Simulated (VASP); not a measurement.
# KLuS2 (R-3m) in VASP: a series of runs

Runs on KLuS2. Level: LDA. Tasks: electric field gradients.

Program: VASP 6.6.1. These are calculated values, not measurements. Logs are shortened: lines on timing, memory, paths and dates and some standing lists are left out, and cuts for length are marked.

**1. The cell of the first run**

It takes space group R-3m (No. 166, trigonal). The conventional cell has a = 4.028 Å, b = 4.028 Å, c = 21.871 Å, α = 90.00°, β = 90.00°, γ = 120.00°. Within 4.4 Å of K (site symmetry -3m) lie 6 S at 3.19 Å and 6 K at 4.03 Å and 6 Lu at 4.32 Å. Within 3.6 Å of Lu (site symmetry -3m) lie 6 S at 2.75 Å. S (site symmetry 3m) has 3 Lu at 2.75 Å and 3 K at 3.19 Å and 3 S at 3.74 Å within 3.8 Å.

**2. Electric field gradients, LDA (equal xx and yy strain of +2 %)**

INCAR

```
ALGO     = Normal         # electronic algorithm
EDIFF    = 1E-8           # SCF threshold, eV
ENCUT    = 520            # plane-wave cutoff, eV
GGA      = CA             # functional
ISIF     = 2              # what is computed and relaxed
ISMEAR   = -1             # smearing method
LASPH    = T              # aspherical terms in the spheres
LCHARG   = F              # write CHGCAR
LEFG     = T            
LREAL    = F              # projectors in reciprocal space
LWAVE    = F              # write WAVECAR
NBANDS   = 31             # bands
NELM     = 80             # most SCF steps
PREC     = Accurate       # precision mode
SIGMA    = 0.01           # smearing width, eV
```

KPOINTS

```
k-points
0
Gamma
  7 7 7
```

POSCAR

```
KLuS2
1.0
    2.0139912545      1.1627783929      7.2903300000
   -2.0139912545      1.1627783929      7.2903300000
    0.0000000000     -2.3255567858      7.2903300000
K Lu S
1 1 2
Direct
    0.0000000000      0.0000000000      0.0000000000
    0.5000000000      0.5000000000      0.5000000000
    0.2336900000      0.2336900000      0.2336900000
    0.7663100000      0.7663100000      0.7663100000
```

Potentials or basis: VASP PAW PBE potentials, release 64 (K_sv, Lu, S).

Command:

```bash
> cat potpaw_PBE.64/K_sv/POTCAR potpaw_PBE.64/Lu/POTCAR potpaw_PBE.64/S/POTCAR > POTCAR
> mpirun -np 1 vasp_std > vasp.out
```

OUTCAR:

```text
EDIFF = 1E-8
   ENCUT = 520
   GGA = CA
   ISIF = 2
   ISMEAR = -1
   LASPH = T
   LREAL = F
   NELM = 80
   PREC = Accurate

 ion  position               nearest neighbor table
   1  0.000  0.000  0.000-   4 3.19   3 3.19   4 3.19   4 3.19   3 3.19   3 3.19
   2  0.500  0.500  0.500-   3 2.75   4 2.75   3 2.75   3 2.75   4 2.75   4 2.75
   3  0.234  0.234  0.234-   2 2.75   2 2.75   2 2.75   1 3.19   1 3.19   1 3.19
   4  0.766  0.766  0.766-   2 2.75   2 2.75   2 2.75   1 3.19   1 3.19   1 3.19

  LATTYP: Found a trigonal (rhomboedric) cell.
 ALAT       =     7.6522627943
 COS(alpha) =     0.8614631196

  Lattice vectors:

 A1 = (   2.0139912545,   1.1627783929,   7.2903300000)
 A2 = (  -2.0139912545,   1.1627783929,   7.2903300000)
 A3 = (   0.0000000000,  -2.3255567858,   7.2903300000)

Analysis of symmetry for initial positions (statically):
=====================================================================
 Subroutine PRICEL returns:
 Original cell was already a primitive cell.

 Routine SETGRP: Setting up the symmetry group for a
 trigonal (rhombohedral) supercell.

 Subroutine GETGRP returns: Found 12 space group operations
 (whereof 12 operations were pure point group operations)
 out of a pool of 12 trial point group operations.

The static configuration has the point symmetry D_3d.

Analysis of symmetry for dynamics (positions and initial velocities):
=====================================================================
 Subroutine PRICEL returns:
 Original cell was already a primitive cell.

 Routine SETGRP: Setting up the symmetry group for a
 trigonal (rhombohedral) supercell.

 Subroutine GETGRP returns: Found 12 space group operations
 (whereof 12 operations were pure point group operations)
 out of a pool of 12 trial point group operations.

The dynamic configuration has the point symmetry D_3d.

 Subroutine INISYM returns: Found 12 space group operations
 (whereof 12 operations are pure point group operations),
 and found     1 'primitive' translations

----------------------------------------------------------------------------------------

                                     Primitive cell

  volume of cell :     102.4361

  direct lattice vectors                    reciprocal lattice vectors
     2.013991255  1.162778393  7.290330000     0.248263243  0.143334850  0.045722667
    -2.013991255  1.162778393  7.290330000    -0.248263243  0.143334850  0.045722667
     0.000000000 -2.325556786  7.290330000     0.000000000 -0.286669700  0.045722667

  length of vectors
     7.652262794  7.652262794  7.652262794     0.290293092  0.290293092  0.290293092

  position of ions in fractional coordinates (direct lattice)
     0.000000000  0.000000000  0.000000000
     0.500000000  0.500000000  0.500000000
     0.233690000  0.233690000  0.233690000
     0.766310000  0.766310000  0.766310000

  ion indices of the primitive-cell ions
   primitive index   ion index
                 1           1
                 2           2
                 3           3
                 4           4

----------------------------------------------------------------------------------------

 KPOINTS: k-points

Automatic generation of k-mesh.
 Grid dimensions read from file:
 generate k-points for:    7    7    7

 Generating k-lattice:

  Cartesian coordinates                     Fractional coordinates (reciprocal lattice)
     0.035466178  0.020476407  0.006531810     0.142857143  0.000000000  0.000000000
    -0.035466178  0.020476407  0.006531810     0.000000000  0.142857143  0.000000000
     0.000000000 -0.040952814  0.006531810     0.000000000  0.000000000  0.142857143

  Length of vectors
     0.041470442  0.041470442  0.041470442
[... 38 lines left out ...]
   total plane-waves  NPLWV = 216000
   dimension x,y,z NGX =    60 NGY =   60 NGZ =   60
   dimension x,y,z NGXF=   120 NGYF=  120 NGZF=  120
   ions per type =               1   1   2
   NGX,Y,Z   is equivalent  to a cutoff of  13.04, 13.04, 13.04 a.u.
   NGXF,Y,Z  is equivalent  to a cutoff of  26.07, 26.07, 26.07 a.u.
 SYSTEM =  unknown system
   PREC   = accura    normal or accurate (medium, high low for compatibility)
   ISTART =      0    job   : 0-new  1-cont  2-samecut
   ICHARG =      2    charge: 1-file 2-atom 10-const
   ISPIN  =      1    spin polarized calculation?
   LNONCOLLINEAR =      F non collinear calculations
   LSORBIT =      F    spin-orbit coupling
   LASPH  =      T    aspherical Exc in radial PAW
   ENCUT  =  520.0 eV  38.22 Ry    6.18 a.u.  14.23 14.23 14.23*2*pi/ulx,y,z
   NELM   =     80;   NELMIN=  2; NELMDL= -5     # of ELM steps
   EDIFF  = 0.1E-07   stopping-criterion for ELM
   LREAL  =      F    real-space projection
   EDIFFG = 0.1E-06   stopping-criterion for IOM
   NSW    =      0    number of steps for IOM
   IBRION =     -1    ionic relax: 0-MD 1-quasi-New 2-CG
   NFREE  =      0    steps in history (QN), initial steepest desc. (CG)
   ISIF   =      2    stress and relaxation
   ISYM   =      2    0-nonsym 1-usesym 2-fastsym
   POTIM  = 0.5000    time-step for ionic-motion
   TEBEG  =    0.0;   TEEND  =   0.0 temperature during run
   PSTRESS=    0.0 pullay stress
   NELECT =      46.0000    total number of electrons
   NUPDOWN=      -1.0000    fix difference up-down
   EMIN   =  10.00;   EMAX   =-10.00  energy-range for DOS
   EFERMI =   0.00;   METHOD = LEGACY
   ISMEAR =    -1;   SIGMA  =   0.01  broadening in eV -4-tet -1-fermi 0-gaus
   EFERMI_NEDOS =   21; number of points for ismear=-14 and -15
   IALGO  =     38    algorithm
   IMIX   =      4    mixing-type and parameters
     AMIX     =   0.40;   BMIX     =  1.00
     AMIX_MAG =   1.60;   BMIX_MAG =  1.00
  volume/ion in A,a.u.               =      25.61       172.82
  Fermi-wavevector in a.u.,A,eV,Ry     =   1.253650  2.369056 21.383452  1.571639
  Thomas-Fermi vector in A             =   2.387493
   LORBIT       =      0    0 simple, 1 ext, 2 COOP (PROOUT), +10 PAW based schemes
   GGA     = CA    functional components
   LHFCALC =     F    Hartree Fock is set to
   AEXX    =    0.0000 exact exchange contribution
   IVDW    =     0    specifies the selected vdW correction
   LEPSILON=     F    determine dielectric tensor
   LRPA    =     F    only Hartree local field effects (RPA)
 non-spin polarized calculation
  energy-cutoff  :      520.00
  volume of cell :      102.44
 maximum number of plane-waves:      2793
 NGX is ok and might be reduce to    60
   NGX = 29   NGY = 29   NGZ = 29

 number of electron      46.0000006 magnetization

 Free energy of the ion-electron system (eV)
  ---------------------------------------------------
  ext. energy  EPLUGINS =         0.00000000
  ---------------------------------------------------
  free energy    TOTEN  =       -23.31477029 eV

  energy without entropy =      -23.31477029  energy(sigma->0) =      -23.31477029

 E-fermi :   1.5298     XC(G=0):  -9.5722

 val. band max:        1.2268285160   @ k =   0.0000   0.0000   0.0000
 cond. band min:       3.4555307712   @ k =  -0.4286  -0.4286   0.1429
 fundamental gap:      2.2287022552
 Fermi energy:         1.5297705177

 k-point     1 :       0.0000    0.0000    0.0000
  band No.  band energies     occupation
      1     -53.6569      2.00000
      2     -27.4153      2.00000
      3     -24.5627      2.00000
      4     -24.4599      2.00000
      5     -24.4599      2.00000
      6     -11.3535      2.00000
[... 805 lines left out ...]
     30       7.5659      0.00000
     31       8.1904      0.00000

 [... further k-points ...]

------------------------ aborting loop because EDIFF is reached ----------------------------------------

  FORCE on cell =-STRESS in cart. coord.  units (eV):
  Direction    XX          YY          ZZ          XY          YZ          ZX
  --------------------------------------------------------------------------------------
  -------------------------------------------------------------------------------------
  Total       -3.7377066     -3.7377066     -2.9346045     -0.0000000      0.0000000      0.0000000
  in kB      -58.4605399    -58.4605399    -45.8994195     -0.0000000      0.0000000      0.0000000
  external PRESSURE =     -54.2734998 kB  Pullay stress =       0.0000000 kB

 VOLUME and BASIS-vectors are now :
 -----------------------------------------------------------------------------
  energy-cutoff  :      520.00
  volume of cell :      102.44
      direct lattice vectors                 reciprocal lattice vectors
     2.013991255  1.162778393  7.290330000     0.248263243  0.143334850  0.045722667
    -2.013991255  1.162778393  7.290330000    -0.248263243  0.143334850  0.045722667
     0.000000000 -2.325556786  7.290330000     0.000000000 -0.286669700  0.045722667

 POSITION                                       TOTAL-FORCE (eV/Angst)
 -----------------------------------------------------------------------------------
      0.00000      0.00000      0.00000        -0.000000      0.000000     -0.000000
      0.00000      0.00000     10.93549         0.000000     -0.000000      0.000000
      0.00000      0.00000      5.11103        -0.000000      0.000000     -0.415233
      0.00000      0.00000     16.75996        -0.000000     -0.000000      0.415233
 -----------------------------------------------------------------------------------
    total drift:                                0.000000      0.000000     -0.000000

  FREE ENERGIE OF THE ION-ELECTRON SYSTEM (eV)
  ---------------------------------------------------
  free  energy   TOTEN  =       -23.3147702938 eV

  energy  without entropy=      -23.3147702938  energy(sigma->0) =      -23.31477029

 Electric field gradients (V/A^2)
---------------------------------------------------------------------
 ion       V_xx      V_yy      V_zz      V_xy      V_xz      V_yz
---------------------------------------------------------------------
   1       8.411     8.411   -16.822     0.000    -0.000    -0.000
   2     -18.964   -18.964    37.928    -0.000     0.000    -0.000
   3       2.802     2.802    -5.604     0.000     0.000    -0.000
   4       2.802     2.802    -5.604    -0.000    -0.000    -0.000
---------------------------------------------------------------------

 Electric field gradients after diagonalization (V/A^2)
 (convention: |V_zz| > |V_xx| > |V_yy|)
----------------------------------------------------------------------
 ion       V_xx      V_yy      V_zz     asymmetry (V_yy - V_xx)/ V_zz
----------------------------------------------------------------------
   1       8.411     8.411   -16.822       0.000
   2     -18.964   -18.964    37.928       0.000
   3       2.802     2.802    -5.604       0.000
   4       2.802     2.802    -5.604       0.000
----------------------------------------------------------------------

           NMR quadrupolar parameters

 Cq : quadrupolar parameter    Cq=e*Q*V_zz/h
 eta: asymmetry parameters     (V_yy - V_xx)/ V_zz
 Q  : nuclear electric quadrupole moment in mb (millibarn)
----------------------------------------------------------------------
 ion       Cq(MHz)       eta       Q (mb)
----------------------------------------------------------------------
   1      -0.041       0.000       1.000
   2       0.092       0.000       1.000
   3      -0.014       0.000       1.000
   4      -0.014       0.000       1.000
----------------------------------------------------------------------
```

Run time: 4.6 min. Hardware: 1 thread of Intel Xeon 6975P-C (Granite Rapids), shared host; peak memory 0.45 GiB.

What came out:

```
Free energy                             : -23.3148 eV
Pressure                                : -5.4 GPa
Largest force                           : 0.415 eV/Å
Band gap on the k mesh                  : 2.23 eV (least direct gap 2.99 eV)
Largest electric field gradient by atom : K -16.8; Lu +37.9; S -5.6 V/Å²
```

Forces in eV/Å, atoms in the order of the input:
```
K    0.000  0.000  0.000
Lu   0.000  0.000  0.000
S    0.000  0.000 -0.415
S    0.000  0.000  0.415
```

Electric field gradients, principal values (V/Å²):
```csv
atom,least,middle,greatest (by size)
1 K,8.411,8.411,-16.822
2 Lu,-18.964,-18.964,37.928
3 S,2.802,2.802,-5.604
4 S,2.802,2.802,-5.604
```

Caveat: the cell differs from its parent crystal (equal xx and yy strain of +2 %); the cell stands under tension; without QUAD_EFG the Cq values of the log hold for a quadrupole moment of 1 mb, not for the nuclei; the PAW data sets were made with another functional, which shifts forces and pressure a little; spin-orbit coupling is left out, which moves the levels of the heavy elements; an odd mesh through Γ misses points on the zone boundary, where band edges can lie.

**3. Electric field gradients, LDA (equal xx and yy strain of +2 %)**

INCAR

```
SYSTEM = KLuS2
  PREC = Accurate
  ENCUT = 520
  EDIFF = 1E-8
  ISMEAR = -1
  SIGMA = 0.01
  LREAL = .False.
  LASPH = .True.
  NELM = 100
  ALGO = Normal
  ISIF = 2
  LWAVE = .False.
  LCHARG = .False.
  GGA = CA
  LEFG = .True.
  NBANDS = 31
```

KPOINTS

```
regular mesh
0
Gamma
  7 7 7
  0 0 0
```

POSCAR is that of step 2.

Potentials or basis: VASP PAW PBE potentials, release 64 (K_sv, Lu, S).

Command:

```bash
> cat potpaw_PBE.64/K_sv/POTCAR potpaw_PBE.64/Lu/POTCAR potpaw_PBE.64/S/POTCAR > POTCAR
> mpirun -np 1 vasp_std > vasp.out
```

OUTCAR:

```text
SYSTEM = KLuS2
   PREC = Accurate
   ENCUT = 520
   EDIFF = 1E-8
   ISMEAR = -1
   LREAL = .False.
   LASPH = .True.
   NELM = 100
   ISIF = 2
   GGA = CA

 ion  position               nearest neighbor table
   1  0.000  0.000  0.000-   4 3.19   3 3.19   4 3.19   4 3.19   3 3.19   3 3.19
   2  0.500  0.500  0.500-   3 2.75   4 2.75   3 2.75   3 2.75   4 2.75   4 2.75
   3  0.234  0.234  0.234-   2 2.75   2 2.75   2 2.75   1 3.19   1 3.19   1 3.19
   4  0.766  0.766  0.766-   2 2.75   2 2.75   2 2.75   1 3.19   1 3.19   1 3.19

  LATTYP: Found a trigonal (rhomboedric) cell.
 ALAT       =     7.6522627943
 COS(alpha) =     0.8614631196
[... 1046 lines left out ...]
 ion       V_xx      V_yy      V_zz      V_xy      V_xz      V_yz
---------------------------------------------------------------------
   1       8.411     8.411   -16.822     0.000    -0.000    -0.000
   2     -18.964   -18.964    37.928    -0.000     0.000    -0.000
   3       2.802     2.802    -5.604     0.000     0.000    -0.000
   4       2.802     2.802    -5.604    -0.000    -0.000    -0.000
---------------------------------------------------------------------

 Electric field gradients after diagonalization (V/A^2)
 (convention: |V_zz| > |V_xx| > |V_yy|)
----------------------------------------------------------------------
 ion       V_xx      V_yy      V_zz     asymmetry (V_yy - V_xx)/ V_zz
----------------------------------------------------------------------
   1       8.411     8.411   -16.822       0.000
   2     -18.964   -18.964    37.928       0.000
   3       2.802     2.802    -5.604       0.000
   4       2.802     2.802    -5.604       0.000
----------------------------------------------------------------------

           NMR quadrupolar parameters

 Cq : quadrupolar parameter    Cq=e*Q*V_zz/h
 eta: asymmetry parameters     (V_yy - V_xx)/ V_zz
 Q  : nuclear electric quadrupole moment in mb (millibarn)
----------------------------------------------------------------------
 ion       Cq(MHz)       eta       Q (mb)
----------------------------------------------------------------------
   1      -0.041       0.000       1.000
   2       0.092       0.000       1.000
   3      -0.014       0.000       1.000
   4      -0.014       0.000       1.000
----------------------------------------------------------------------
```

Run time: 4.5 min. Hardware: 1 thread of Intel Xeon 6975P-C (Granite Rapids), shared host; peak memory 0.45 GiB.

What came out:

```
Free energy                             : -23.3148 eV
Pressure                                : -5.4 GPa
Largest force                           : 0.415 eV/Å
Band gap on the k mesh                  : 2.23 eV (least direct gap 2.99 eV)
Largest electric field gradient by atom : K -16.8; Lu +37.9; S -5.6 V/Å²
```

Forces on the atoms (eV/Å):
```
K    0.000  0.000  0.000
Lu   0.000  0.000  0.000
S    0.000  0.000 -0.415
S    0.000  0.000  0.415
```

Electric field gradients, principal values (V/Å²):
```csv
atom,least,middle,greatest (by size)
1 K,8.411,8.411,-16.822
2 Lu,-18.964,-18.964,37.928
3 S,2.802,2.802,-5.604
4 S,2.802,2.802,-5.604
```

Caveat: the cell differs from its parent crystal (equal xx and yy strain of +2 %); the cell stands under tension; without QUAD_EFG the Cq values of the log hold for a quadrupole moment of 1 mb, not for the nuclei; the PAW data sets were made with another functional, which shifts forces and pressure a little; spin-orbit coupling is left out, which moves the levels of the heavy elements; an odd mesh through Γ misses points on the zone boundary, where band edges can lie.

[end of part 1 of 2]
